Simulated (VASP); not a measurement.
# LaS (Fm-3m) in VASP: notebook

The runs below take LaS through single point, with PBEsol.

All numbers are computed with VASP 6.6.1; they aren't measurements. Logs are shortened: lines on timing, memory, paths and dates and some standing lists are left out, and cuts for length are marked.

## (1) The cell of the first run

The structure is cubic, space group Fm-3m (No. 225). Conventional cell: a = 5.674 Å, b = 5.674 Å, c = 5.674 Å, α = 90.00°, β = 90.00°, γ = 90.00°. Within 3.7 Å of La (site symmetry m-3m) lie 6 S at 2.84 Å. S (site symmetry m-3m) has 6 La at 2.84 Å within 3.7 Å.

## (2) Single point, PBEsol

INCAR

```
SYSTEM = LaS
PREC = Accurate
ENCUT = 500
EDIFF = 1E-6
ISMEAR = 0
SIGMA = 0.1
LREAL = .FALSE.
LASPH = .TRUE.
NELM = 200
ALGO = Normal
ISIF = 2
LWAVE = .FALSE.
LCHARG = .FALSE.
GGA = PS
NBANDS = 16
GGA_COMPAT = .FALSE.
LMAXMIX = 6
```

KPOINTS

```
regular mesh
0
G
  14 14 14
  0 0 0
```

POSCAR

```
LaS
1.0
    0.0000000000      2.8372377890      2.8372377890
    2.8372377890      0.0000000000      2.8372377890
    2.8372377890      2.8372377890      0.0000000000
La S
1 1
Direct
    0.0000000000      0.0000000000      0.0000000000
    0.5000000000      0.5000000000      0.5000000000
```

Potentials or basis: VASP PAW PBE potentials, release 64 (La, S).

Started as:

```bash
> cat potpaw_PBE.64/La/POTCAR potpaw_PBE.64/S/POTCAR > POTCAR
> mpirun -np 1 vasp_std > vasp.out
```

OUTCAR:

```text
SYSTEM = LaS
   PREC = Accurate
   ENCUT = 500
   EDIFF = 1E-6
   ISMEAR = 0
   LREAL = .FALSE.
   LASPH = .TRUE.
   NELM = 200
   ISIF = 2
   GGA = PS

 ion  position               nearest neighbor table
   1  0.000  0.000  0.000-   2 2.84   2 2.84   2 2.84   2 2.84   2 2.84   2 2.84
   2  0.500  0.500  0.500-   1 2.84   1 2.84   1 2.84   1 2.84   1 2.84   1 2.84

  LATTYP: Found a face centered cubic cell.
 ALAT       =     5.6744755780

  Lattice vectors:

 A1 = (   0.0000000000,   2.8372377890,   2.8372377890)
 A2 = (   2.8372377890,   0.0000000000,   2.8372377890)
 A3 = (   2.8372377890,   2.8372377890,   0.0000000000)

Analysis of symmetry for initial positions (statically):
=====================================================================
 Subroutine PRICEL returns:
 Original cell was already a primitive cell.

 Routine SETGRP: Setting up the symmetry group for a
 face centered cubic supercell.

 Subroutine GETGRP returns: Found 48 space group operations
 (whereof 48 operations were pure point group operations)
 out of a pool of 48 trial point group operations.

The static configuration has the point symmetry O_h .

Analysis of symmetry for dynamics (positions and initial velocities):
=====================================================================
 Subroutine PRICEL returns:
 Original cell was already a primitive cell.

 Routine SETGRP: Setting up the symmetry group for a
 face centered cubic supercell.

 Subroutine GETGRP returns: Found 48 space group operations
 (whereof 48 operations were pure point group operations)
 out of a pool of 48 trial point group operations.

The dynamic configuration has the point symmetry O_h .

 Subroutine INISYM returns: Found 48 space group operations
 (whereof 48 operations are pure point group operations),
 and found     1 'primitive' translations

----------------------------------------------------------------------------------------

                                     Primitive cell

  volume of cell :      45.6791

  direct lattice vectors                    reciprocal lattice vectors
     0.000000000  2.837237789  2.837237789    -0.176227739  0.176227739  0.176227739
     2.837237789  0.000000000  2.837237789     0.176227739 -0.176227739  0.176227739
     2.837237789  2.837237789  0.000000000     0.176227739  0.176227739 -0.176227739

  length of vectors
     4.012460161  4.012460161  4.012460161     0.305235397  0.305235397  0.305235397

  position of ions in fractional coordinates (direct lattice)
     0.000000000  0.000000000  0.000000000
     0.500000000  0.500000000  0.500000000

  ion indices of the primitive-cell ions
   primitive index   ion index
                 1           1
                 2           2

----------------------------------------------------------------------------------------

 KPOINTS: regular mesh

Automatic generation of k-mesh.
 Grid dimensions read from file:
 generate k-points for:   14   14   14

 Generating k-lattice:

  Cartesian coordinates                     Fractional coordinates (reciprocal lattice)
    -0.012587696  0.012587696  0.012587696     0.071428571  0.000000000  0.000000000
     0.012587696 -0.012587696  0.012587696     0.000000000  0.071428571  0.000000000
     0.012587696  0.012587696 -0.012587696     0.000000000  0.000000000  0.071428571

  Length of vectors
     0.021802528  0.021802528  0.021802528

  Shift w.r.t. Gamma in fractional coordinates (k-lattice)
     0.000000000  0.000000000  0.000000000

 Subroutine IBZKPT returns following result:
 ===========================================

 Found    104 irreducible k-points:

 Following reciprocal coordinates:
            Coordinates               Weight
  0.000000  0.000000  0.000000      1.000000
  0.071429  0.000000  0.000000      8.000000
  0.142857  0.000000  0.000000      8.000000
  0.214286  0.000000  0.000000      8.000000
  0.285714  0.000000  0.000000      8.000000
  0.357143  0.000000  0.000000      8.000000
[... 16 lines left out ...]
  0.214286  0.142857  0.000000     24.000000
  0.285714  0.142857  0.000000     24.000000
 [... further k-points ...]
   k-points           NKPTS =    104   k-points in BZ     NKDIM =    104   number of bands    NBANDS=     16
   number of dos      NEDOS =    301   number of ions     NIONS =      2
   total plane-waves  NPLWV =  27000
   dimension x,y,z NGX =    30 NGY =   30 NGZ =   30
   dimension x,y,z NGXF=    60 NGYF=   60 NGZF=   60
   ions per type =               1   1
   NGX,Y,Z   is equivalent  to a cutoff of  12.43, 12.43, 12.43 a.u.
   NGXF,Y,Z  is equivalent  to a cutoff of  24.86, 24.86, 24.86 a.u.
 SYSTEM =  LaS
   PREC   = accura    normal or accurate (medium, high low for compatibility)
   ISTART =      0    job   : 0-new  1-cont  2-samecut
   ICHARG =      2    charge: 1-file 2-atom 10-const
   ISPIN  =      1    spin polarized calculation?
   LNONCOLLINEAR =      F non collinear calculations
   LSORBIT =      F    spin-orbit coupling
   LASPH  =      T    aspherical Exc in radial PAW
   ENCUT  =  500.0 eV  36.75 Ry    6.06 a.u.   7.32  7.32  7.32*2*pi/ulx,y,z
   NELM   =    200;   NELMIN=  2; NELMDL= -5     # of ELM steps
   EDIFF  = 0.1E-05   stopping-criterion for ELM
   LREAL  =      F    real-space projection
   EDIFFG = 0.1E-04   stopping-criterion for IOM
   NSW    =      0    number of steps for IOM
   IBRION =     -1    ionic relax: 0-MD 1-quasi-New 2-CG
   NFREE  =      0    steps in history (QN), initial steepest desc. (CG)
   ISIF   =      2    stress and relaxation
   ISYM   =      2    0-nonsym 1-usesym 2-fastsym
   POTIM  = 0.5000    time-step for ionic-motion
   TEBEG  =    0.0;   TEEND  =   0.0 temperature during run
   PSTRESS=    0.0 pullay stress
   NELECT =      17.0000    total number of electrons
   NUPDOWN=      -1.0000    fix difference up-down
   EMIN   =  10.00;   EMAX   =-10.00  energy-range for DOS
   EFERMI =   0.00;   METHOD = LEGACY
   ISMEAR =     0;   SIGMA  =   0.10  broadening in eV -4-tet -1-fermi 0-gaus
   EFERMI_NEDOS =   21; number of points for ismear=-14 and -15
   IALGO  =     38    algorithm
   IMIX   =      4    mixing-type and parameters
     AMIX     =   0.40;   BMIX     =  1.00
     AMIX_MAG =   1.60;   BMIX_MAG =  1.00
  volume/ion in A,a.u.               =      22.84       154.13
  Fermi-wavevector in a.u.,A,eV,Ry     =   1.177566  2.225278 18.866690  1.386663
  Thomas-Fermi vector in A             =   2.313911
   LORBIT       =      0    0 simple, 1 ext, 2 COOP (PROOUT), +10 PAW based schemes
   GGA     = PS    functional components
   LHFCALC =     F    Hartree Fock is set to
   AEXX    =    0.0000 exact exchange contribution
   IVDW    =     0    specifies the selected vdW correction
   LEPSILON=     F    determine dielectric tensor
   LRPA    =     F    only Hartree local field effects (RPA)
 non-spin polarized calculation
 Gauss-broadening in eV      SIGMA  =   0.10
  energy-cutoff  :      500.00
  volume of cell :       45.68
 maximum number of plane-waves:      1211
 NGX is ok and might be reduce to    30
   NGX = 15   NGY = 15   NGZ = 15

 number of electron      17.0000000 magnetization

 Free energy of the ion-electron system (eV)
  ---------------------------------------------------
  ext. energy  EPLUGINS =         0.00000000
  ---------------------------------------------------
  free energy    TOTEN  =       -14.13425471 eV

  energy without entropy =      -14.12885912  energy(sigma->0) =      -14.13155691

 E-fermi :   9.6923     XC(G=0): -10.6622

 val. band max:        9.6915829552   @ k =  -0.4286   0.2857   0.0714
 cond. band min:       9.7220954087   @ k =  -0.2857   0.5000   0.2143
 fundamental gap:      0.0305124536
 Fermi energy:         9.6923467545

 k-point     1 :       0.0000    0.0000    0.0000
  band No.  band energies     occupation
      1     -22.9932      2.00000
      2      -6.4694      2.00000
      3      -6.4694      2.00000
      4      -6.4694      2.00000
      5      -4.2702      2.00000
      6       6.4966      2.00000
[... 8 lines left out ...]
     15      11.8627      0.00000
     16      12.3265      0.00000

 k-point     2 :       0.0714    0.0000    0.0000
  band No.  band energies     occupation
      1     -22.9872      2.00000
      2      -6.6168      2.00000
      3      -6.4732      2.00000
      4      -6.4732      2.00000
      5      -4.1109      2.00000
      6       6.2968      2.00000
[... 8 lines left out ...]
     15      12.0857      0.00000
     16      12.3308      0.00000

 k-point     3 :       0.1429    0.0000    0.0000
  band No.  band energies     occupation
      1     -22.9704      2.00000
      2      -6.9557      2.00000
      3      -6.4839      2.00000
      4      -6.4839      2.00000
      5      -3.7376      2.00000
      6       5.8045      2.00000
[... 8 lines left out ...]
     15      12.3303      0.00000
     16      12.3858      0.00000

 k-point     4 :       0.2143    0.0000    0.0000
  band No.  band energies     occupation
      1     -22.9459      2.00000
      2      -7.3416      2.00000
      3      -6.4991      2.00000
      4      -6.4991      2.00000
      5      -3.2983      2.00000
      6       5.2040      2.00000
[... 8 lines left out ...]
     15      12.3344      0.00000
     16      12.4700      0.00000
[... 324 lines left out ...]
 k-point    22 :       0.1429    0.1429    0.0000
  band No.  band energies     occupation
      1     -22.9629      2.00000
      2      -6.9506      2.00000
      3      -6.5451      2.00000
      4      -6.5451      2.00000
      5      -3.6732      2.00000
      6       5.1941      2.00000
[... 8 lines left out ...]
     15      12.3426      0.00000
     16      12.4008      0.00000

 k-point    23 :       0.2143    0.1429    0.0000
  band No.  band energies     occupation
      1     -22.9448      2.00000
      2      -7.1786      2.00000
      3      -6.5789      2.00000
      4      -6.5648      2.00000
      5      -3.4450      2.00000
      6       4.8607      2.00000
[... 8 lines left out ...]
     15      12.3395      0.00000
     16      12.4496      0.00000

 k-point    24 :       0.2857    0.1429    0.0000
  band No.  band energies     occupation
      1     -22.9210      2.00000
      2      -7.4626      2.00000
      3      -6.6059      2.00000
      4      -6.5806      2.00000
      5      -3.1801      2.00000
      6       4.6127      2.00000
[... 8 lines left out ...]
     15      12.3261      0.00000
     16      12.5166      0.00000

 [... further k-points ...]

------------------------ aborting loop because EDIFF is reached ----------------------------------------

  FORCE on cell =-STRESS in cart. coord.  units (eV):
  Direction    XX          YY          ZZ          XY          YZ          ZX
  --------------------------------------------------------------------------------------
  -------------------------------------------------------------------------------------
  Total        2.0077159      2.0077159      2.0077159     -0.0000000     -0.0000000      0.0000000
  in kB       70.4199364     70.4199364     70.4199364     -0.0000000     -0.0000000      0.0000000
  external PRESSURE =      70.4199364 kB  Pullay stress =       0.0000000 kB

 VOLUME and BASIS-vectors are now :
 -----------------------------------------------------------------------------
  energy-cutoff  :      500.00
  volume of cell :       45.68
      direct lattice vectors                 reciprocal lattice vectors
     0.000000000  2.837237789  2.837237789    -0.176227739  0.176227739  0.176227739
     2.837237789  0.000000000  2.837237789     0.176227739 -0.176227739  0.176227739
     2.837237789  2.837237789  0.000000000     0.176227739  0.176227739 -0.176227739

 POSITION                                       TOTAL-FORCE (eV/Angst)
 -----------------------------------------------------------------------------------
      0.00000      0.00000      0.00000        -0.000000      0.000000     -0.000000
      2.83724      2.83724      2.83724         0.000000     -0.000000      0.000000
 -----------------------------------------------------------------------------------
    total drift:                               -0.000000      0.000000      0.000000

  FREE ENERGIE OF THE ION-ELECTRON SYSTEM (eV)
  ---------------------------------------------------
  free  energy   TOTEN  =       -14.1342547078 eV

  energy  without entropy=      -14.1288591193  energy(sigma->0) =      -14.13155691
```

It took 60 s on 1 thread of Intel Xeon (Emerald Rapids), shared host; peak memory 0.24 GiB.

What came out:

- Free energy: -14.1343 eV
- Pressure: 7.0 GPa
- Band gap on the k mesh: zero (an odd number of electrons rules out a gap without spin polarisation)

Caveat: the cell stands under pressure; the PAW data sets were made with another functional, which shifts forces and pressure a little; spin-orbit coupling is left out, which moves the levels of the heavy elements; an odd number of electrons without spin polarisation forces a metal; a magnetic or distorted state may lie lower.

(Continued in part 2 of 2.)

The gap in the log of VASP goes by the Fermi energy; the results here count the filled bands.